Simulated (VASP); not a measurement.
# LiPH2O4 (Pna2_1) in VASP: electric field gradients with LDA

Aim: the electric field gradients of LiPH2O4 with LDA.

Everything below comes from runs of VASP 6.6.1. Logs are shortened: lines on timing, memory, paths and dates and some standing lists are left out, and cuts for length are marked.

## 1. The cell of the first run

Symmetry: Pna2_1, No. 33, orthorhombic system. Conventional cell: a = 6.253 Å, b = 7.656 Å, c = 6.881 Å, α = 90.00°, β = 90.00°, γ = 90.00°. P (site symmetry 1) has 4 O at 1.51 to 1.60 Å within 2.0 Å. Within 1.4 Å of O (site symmetry 1) lie 1 H at 1.07 Å. O (site symmetry 1) has 1 H at 1.41 Å and 1 P at 1.52 Å and 1 Li at 1.96 Å within 2.0 Å. Within 2.0 Å of O (site symmetry 1) lie 1 P at 1.51 Å and 2 Li at 1.95 Å. O (site symmetry 1) has 1 H at 1.02 Å within 1.4 Å. Within 2.7 Å of Li (site symmetry 1) lie 4 O at 1.95 to 1.99 Å and 1 H at 2.66 Å. Within 1.4 Å of H (site symmetry 1) lie 1 O at 1.02 Å. Within 1.5 Å of H (site symmetry 1) lie 2 O at 1.07 to 1.41 Å.

## 2. Electric field gradients, LDA

Contents of INCAR:

```
PREC     = Accurate       # precision mode
ENCUT    = 520            # plane-wave cutoff, eV
EDIFF    = 1E-8           # SCF threshold, eV
ISMEAR   = 0              # smearing method
SIGMA    = 0.01           # smearing width, eV
LREAL    = Auto         
LASPH    = True           # aspherical terms in the spheres
NELM     = 80             # most SCF steps
ALGO     = Normal         # electronic algorithm
ISIF     = 2              # what is computed and relaxed
LWAVE    = False          # write WAVECAR
LCHARG   = False          # write CHGCAR
GGA      = CA             # functional
LEFG     = True         
NBANDS   = 90             # bands
```

Contents of KPOINTS:

```
regular mesh
0
Gamma
  3 3 3
```

Contents of POSCAR:

```
LiPH2O4
1.0
    6.2530000000      0.0000000000      0.0000000000
    0.0000000000      7.6560000000      0.0000000000
    0.0000000000      0.0000000000      6.8810000000
P O Li H
4 16 4 8
Direct
    0.8050313452      0.0702834041      0.3212500704
    0.1949686548      0.9297165959      0.8212500704
    0.6949686548      0.5702834041      0.8212500704
    0.3050313452      0.4297165959      0.3212500704
    0.9072275102      0.1901973382      0.4844435420
    0.0927724898      0.8098026618      0.9844435420
    0.5927724898      0.6901973382      0.9844435420
    0.4072275102      0.3098026618      0.4844435420
    0.9306836023      0.9015952801      0.2964449061
    0.0693163977      0.0984047199      0.7964449061
    0.5693163977      0.4015952801      0.7964449061
    0.4306836023      0.5984047199      0.2964449061
    0.7790954912      0.1826705436      0.1426977971
    0.2209045088      0.8173294564      0.6426977971
    0.7209045088      0.6826705436      0.6426977971
    0.2790954912      0.3173294564      0.1426977971
    0.5764559862      0.0124858471      0.4028121569
    0.4235440138      0.9875141529      0.9028121569
    0.9235440138      0.5124858471      0.9028121569
    0.0764559862      0.4875141529      0.4028121569
    0.9827420726      0.7219416203      0.4943952315
    0.0172579274      0.2780583797     -0.0056047685
    0.5172579274      0.2219416203     -0.0056047685
    0.4827420726      0.7780583797      0.4943952315
    0.4910838941      0.1221109107      0.4373491955
    0.5089161059      0.8778890893      0.9373491955
    1.0089161059      0.6221109107      0.9373491955
   -0.0089161059      0.3778890893      0.4373491955
    0.9744635969      0.1379955329      0.6150371005
    0.0255364031      0.8620044671      0.1150371005
    0.5255364031      0.6379955329      0.1150371005
    0.4744635969      0.3620044671      0.6150371005
```

Potentials or basis: VASP PAW LDA potentials, release 64 (P, O, Li_sv, H).

On the command line:

```
> cat potpaw_LDA.64/P/POTCAR potpaw_LDA.64/O/POTCAR potpaw_LDA.64/Li_sv/POTCAR potpaw_LDA.64/H/POTCAR > POTCAR
> mpirun -np 1 vasp_std > vasp.out
```

OUTCAR:

```text
PREC = Accurate
   ENCUT = 520
   EDIFF = 1E-8
   ISMEAR = 0
   LREAL = Auto
   LASPH = True
   NELM = 80
   ISIF = 2
   GGA = CA

 ion  position               nearest neighbor table
   1  0.805  0.070  0.321-  13 1.51   9 1.52   5 1.58  17 1.60
   2  0.195  0.930  0.821-  14 1.51  10 1.52   6 1.58  18 1.60
   3  0.695  0.570  0.821-  15 1.51  11 1.52   7 1.58  19 1.60
   4  0.305  0.430  0.321-  16 1.51  12 1.52   8 1.58  20 1.60
   5  0.907  0.190  0.484-  29 1.07   1 1.58
   6  0.093  0.810  0.984-  30 1.07   2 1.58
   7  0.593  0.690  0.984-  31 1.07   3 1.58
   8  0.407  0.310  0.484-  32 1.07   4 1.58
   9  0.931  0.902  0.296-  30 1.41   1 1.52  21 1.96
  10  0.069  0.098  0.796-  29 1.41   2 1.52  22 1.96
  11  0.569  0.402  0.796-  32 1.41   3 1.52  23 1.96
  12  0.431  0.598  0.296-  31 1.41   4 1.52  24 1.96
  13  0.779  0.183  0.143-   1 1.51  22 1.95  23 1.95
  14  0.221  0.817  0.643-   2 1.51  21 1.95  24 1.95
  15  0.721  0.683  0.643-   3 1.51  24 1.95  21 1.95
  16  0.279  0.317  0.143-   4 1.51  23 1.95  22 1.95
  17  0.576  0.012  0.403-  25 1.02   1 1.60  24 1.99
  18  0.424  0.988  0.903-  26 1.02   2 1.60  23 1.99
  19  0.924  0.512  0.903-  27 1.02   3 1.60  22 1.99
  20  0.076  0.488  0.403-  28 1.02   4 1.60  21 1.99
  21  0.983  0.722  0.494-  14 1.95  15 1.95   9 1.96  20 1.99
  22  0.017  0.278  0.994-  13 1.95  16 1.95  10 1.96  19 1.99
  23  0.517  0.222  0.994-  16 1.95  13 1.95  11 1.96  18 1.99
  24  0.483  0.778  0.494-  15 1.95  14 1.95  12 1.96  17 1.99
  25  0.491  0.122  0.437-  17 1.02
  26  0.509  0.878  0.937-  18 1.02
  27  0.009  0.622  0.937-  19 1.02
  28  0.991  0.378  0.437-  20 1.02
  29  0.974  0.138  0.615-   5 1.07  10 1.41
  30  0.026  0.862  0.115-   6 1.07   9 1.41
  31  0.526  0.638  0.115-   7 1.07  12 1.41
  32  0.474  0.362  0.615-   8 1.07  11 1.41

  LATTYP: Found a simple orthorhombic cell.
 ALAT       =     6.2530000000
 B/A-ratio  =     1.1004317927
 C/A-ratio  =     1.2243723013

  Lattice vectors:

 A1 = (  -6.2530000000,   0.0000000000,   0.0000000000)
 A2 = (   0.0000000000,   0.0000000000,   6.8810000000)
 A3 = (   0.0000000000,   7.6560000000,   0.0000000000)

[... 888 lines left out ...]
     79       8.7320      0.00000
     80       8.8970      0.00000
 [bands above 80 left out]

------------------------ aborting loop because EDIFF is reached ----------------------------------------

  FORCE on cell =-STRESS in cart. coord.  units (eV):
  Direction    XX          YY          ZZ          XY          YZ          ZX
  --------------------------------------------------------------------------------------
  -------------------------------------------------------------------------------------
  Total       -7.3890799    -10.1628145     -8.4577429      0.0000000      0.0000000      0.0000000
  in kB      -35.9384245    -49.4290960    -41.1361032      0.0000000      0.0000000      0.0000000
  external PRESSURE =     -42.1678746 kB  Pullay stress =       0.0000000 kB

 VOLUME and BASIS-vectors are now :
 -----------------------------------------------------------------------------
  energy-cutoff  :      520.00
  volume of cell :      329.41
      direct lattice vectors                 reciprocal lattice vectors
     6.253000000  0.000000000  0.000000000     0.159923237  0.000000000  0.000000000
     0.000000000  7.656000000  0.000000000     0.000000000  0.130616510  0.000000000
     0.000000000  0.000000000  6.881000000     0.000000000  0.000000000  0.145327714

 POSITION                                       TOTAL-FORCE (eV/Angst)
 -----------------------------------------------------------------------------------
      5.03386      0.53809      2.21052        -0.030870     -0.035778     -0.034086
      1.21914      7.11791      5.65102         0.030870      0.035778     -0.034086
      4.34564      4.36609      5.65102         0.030870     -0.035778     -0.034086
      1.90736      3.28991      2.21052        -0.030870      0.035778     -0.034086
      5.67289      1.45615      3.33346        -0.173888     -0.178221     -0.443362
      0.58011      6.19985      6.77396         0.173888      0.178221     -0.443362
[... 24 lines left out ...]
      3.28618      4.88449      0.79157        -0.087915     -0.011361      0.214330
      2.96682      2.77151      4.23207         0.087915      0.011361      0.214330
 -----------------------------------------------------------------------------------
    total drift:                                0.000000     -0.000000     -0.013554

  FREE ENERGIE OF THE ION-ELECTRON SYSTEM (eV)
  ---------------------------------------------------
  free  energy   TOTEN  =      -212.9944101154 eV

  energy  without entropy=     -212.9944101154  energy(sigma->0) =     -212.99441012

 Electric field gradients (V/A^2)
---------------------------------------------------------------------
 ion       V_xx      V_yy      V_zz      V_xy      V_xz      V_yz
---------------------------------------------------------------------
   1      22.380   -16.194    -6.187    28.491    -3.180    21.657
   2      22.380   -16.194    -6.187    28.491     3.180   -21.657
   3      22.380   -16.194    -6.187   -28.491     3.180    21.657
   4      22.380   -16.194    -6.187   -28.491    -3.180   -21.657
   5     -53.788     1.078    52.710    26.302    74.685    19.671
   6     -53.788     1.078    52.710    26.302   -74.685   -19.671
[... 24 lines left out ...]
  31      -5.276    -2.600     7.875     3.235    -7.723    -7.129
  32      -5.276    -2.600     7.875     3.235     7.723     7.129
---------------------------------------------------------------------

 Electric field gradients after diagonalization (V/A^2)
 (convention: |V_zz| > |V_xx| > |V_yy|)
----------------------------------------------------------------------
 ion       V_xx      V_yy      V_zz     asymmetry (V_yy - V_xx)/ V_zz
----------------------------------------------------------------------
   1      38.881     4.178   -43.058       0.806
   2      38.881     4.178   -43.058       0.806
   3      38.881     4.178   -43.058       0.806
   4      38.881     4.178   -43.058       0.806
   5     -94.535    -5.555   100.090       0.889
   6     -94.535    -5.555   100.090       0.889
[... 24 lines left out ...]
  31      -8.844    -6.094    14.938       0.184
  32      -8.844    -6.094    14.938       0.184
----------------------------------------------------------------------

           NMR quadrupolar parameters

 Cq : quadrupolar parameter    Cq=e*Q*V_zz/h
 eta: asymmetry parameters     (V_yy - V_xx)/ V_zz
 Q  : nuclear electric quadrupole moment in mb (millibarn)
----------------------------------------------------------------------
 ion       Cq(MHz)       eta       Q (mb)
----------------------------------------------------------------------
   1      -0.104       0.806       1.000
   2      -0.104       0.806       1.000
   3      -0.104       0.806       1.000
   4      -0.104       0.806       1.000
   5       0.242       0.889       1.000
   6       0.242       0.889       1.000
[... 24 lines left out ...]
  31       0.036       0.184       1.000
  32       0.036       0.184       1.000
----------------------------------------------------------------------
```

OSZICAR:

```text
N       E                     dE             d eps       ncg     rms          rms(c)
DAV:   1     0.101441111291E+04    0.10144E+04   -0.68935E+04  1440   0.147E+03
DAV:   2    -0.135718598328E+03   -0.11501E+04   -0.11061E+04  1736   0.364E+02
[... 11 lines left out ...]
DAV:  14    -0.212994409917E+03   -0.26100E-05   -0.55688E-05  1840   0.291E-02    0.178E-02
DAV:  15    -0.212994410037E+03   -0.12026E-06   -0.49065E-06  1976   0.106E-02    0.986E-03
DAV:  16    -0.212994410145E+03   -0.10749E-06   -0.29645E-06  1680   0.738E-03    0.297E-03
DAV:  17    -0.212994410127E+03    0.17297E-07   -0.52631E-07  1984   0.341E-03    0.155E-03
DAV:  18    -0.212994410111E+03    0.16284E-07   -0.10214E-07  1800   0.129E-03    0.518E-04
DAV:  19    -0.212994410115E+03   -0.43001E-08   -0.29045E-08  1376   0.807E-04
   1 F= -.21299441E+03 E0= -.21299441E+03  d E =-.277584E-47
```

stdout:

```text
POSCAR found type information on POSCAR P O LiH
 POSCAR found :  4 types and      32 ions
 scaLAPACK will be used
 LDA part: xc-table for (Slater(with rela. corr.)+CA(PZ))
 , standard interpolation
 POSCAR, INCAR and KPOINTS ok, starting setup
 FFT: planning ... GRIDC
 FFT: planning ... GRID_SOFT
 FFT: planning ... GRID
 WAVECAR not read
 entering main loop
ion   1
     0.0000365    -2.7087840    -2.3840907     0.2738529     0.3715749    -2.7512752
     0.0000503    -2.7087840    -2.3840907     0.2738529     0.3715749    -2.7512752
     0.0000692    -2.7087840    -2.3840907     0.2738529     0.3715749    -2.7512752
     0.0000953    -2.7087840    -2.3840907     0.2738529     0.3715749    -2.7512752

     0.0000365   -25.7146256   -19.7115299     4.5188671     2.8582021   -18.1383096
     0.0000503   -25.7145918   -19.7115046     4.5188608     2.8581985   -18.1382874
     0.0000692   -25.7145357   -19.7114624     4.5188503     2.8581924   -18.1382503
     0.0000953   -25.7144428   -19.7113928     4.5188331     2.8581825   -18.1381889
[... 106 lines left out ...]
     0.0000293   -47.5167001   -12.3471776    14.0094830   -20.3772504    24.6122350
     0.0000403   -47.5166915   -12.3471754    14.0094804   -20.3772468    24.6122306
     0.0000555   -47.5166768   -12.3471717    14.0094759   -20.3772407    24.6122230
     0.0000765   -47.5166521   -12.3471655    14.0094684   -20.3772305    24.6122102

ion  12
     0.0000293   -13.1295705     3.68080
```

Wall time 8 min (1 thread of Intel Xeon Platinum 8488C (Sapphire Rapids), shared host); peak memory 0.4 GiB.

Results:

| Property | Result |
| --- | --- |
| Free energy | -212.9944 eV |
| Largest force | 0.528 eV/Å |
| Band gap on the k mesh | 5.48 eV |
| Largest electric field gradient by atom | P -43.1; O +100.1, +82.8, +79.5, -102.0 (each value once); Li +0.5; H +23.9, +14.9 (each value once) V/Å² |

Forces on the atoms (eV/Å):
```
P   -0.031 -0.036 -0.034
P    0.031  0.036 -0.034
P    0.031 -0.036 -0.034
P   -0.031  0.036 -0.034
O   -0.174 -0.178 -0.443
O    0.174  0.178 -0.443
O    0.174 -0.178 -0.443
O   -0.174  0.178 -0.443
O   -0.200  0.366  0.030
O    0.200 -0.366  0.030
O    0.200  0.366  0.030
O   -0.200 -0.366  0.030
O    0.055 -0.243  0.312
O   -0.055  0.243  0.312
O   -0.055 -0.243  0.312
O    0.055  0.243  0.312
O    0.503 -0.029 -0.157
O   -0.503  0.029 -0.157
O   -0.503 -0.029 -0.157
O    0.503  0.029 -0.157
Li   0.008 -0.003 -0.008
Li  -0.008  0.003 -0.008
Li  -0.008 -0.003 -0.008
Li   0.008  0.003 -0.008
H   -0.196  0.207  0.087
H    0.196 -0.207  0.087
H    0.196  0.207  0.087
H   -0.196 -0.207  0.087
H    0.088 -0.011  0.214
H   -0.088  0.011  0.214
H   -0.088 -0.011  0.214
H    0.088  0.011  0.214
```

Levels at points of the mesh, in eV from the valence-band top:
```
           k point  band 65  band 66  band 67  band 68  band 69  band 70  band 71  band 72
(0.00, 0.00, 0.00)    -0.53    -0.36    -0.05     0.00     5.48     7.94     8.02     8.38
```

Electric field gradients, principal values (V/Å²):
| atom | least | middle | greatest (by size) |
| --- | --- | --- | --- |
| 1 P | 4.178 | 38.881 | -43.058 |
| 2 P | 4.178 | 38.881 | -43.058 |
| 3 P | 4.178 | 38.881 | -43.058 |
| 4 P | 4.178 | 38.881 | -43.058 |
| 5 O | -5.555 | -94.535 | 100.090 |
| 6 O | -5.555 | -94.535 | 100.090 |
| 7 O | -5.555 | -94.535 | 100.090 |
| 8 O | -5.555 | -94.535 | 100.090 |
| 9 O | -22.660 | -60.146 | 82.806 |
| 10 O | -22.660 | -60.146 | 82.806 |
| 11 O | -22.660 | -60.146 | 82.806 |
| 12 O | -22.660 | -60.146 | 82.806 |
| 13 O | -32.959 | -46.505 | 79.464 |
| 14 O | -32.959 | -46.505 | 79.464 |
| 15 O | -32.959 | -46.505 | 79.464 |
| 16 O | -32.959 | -46.505 | 79.464 |
| 17 O | 1.912 | 100.114 | -102.027 |
| 18 O | 1.912 | 100.114 | -102.027 |
| 19 O | 1.912 | 100.114 | -102.027 |
| 20 O | 1.912 | 100.114 | -102.027 |
| 21 Li | -0.098 | -0.431 | 0.529 |
| 22 Li | -0.098 | -0.431 | 0.529 |
| 23 Li | -0.098 | -0.431 | 0.529 |
| 24 Li | -0.098 | -0.431 | 0.529 |
| 25 H | -10.571 | -13.367 | 23.938 |
| 26 H | -10.571 | -13.367 | 23.938 |
| 27 H | -10.571 | -13.367 | 23.938 |
| 28 H | -10.571 | -13.367 | 23.938 |
| 29 H | -6.094 | -8.844 | 14.938 |
| 30 H | -6.094 | -8.844 | 14.938 |
| 31 H | -6.094 | -8.844 | 14.938 |
| 32 H | -6.094 | -8.844 | 14.938 |

Caveat: the cutoff is under 1.25 times the usual one of these potentials, so pressure, stress and relaxed cells hold a basis-set (Pulay) error; without QUAD_EFG the Cq values of the log hold for a quadrupole moment of 1 mb, not for the nuclei.
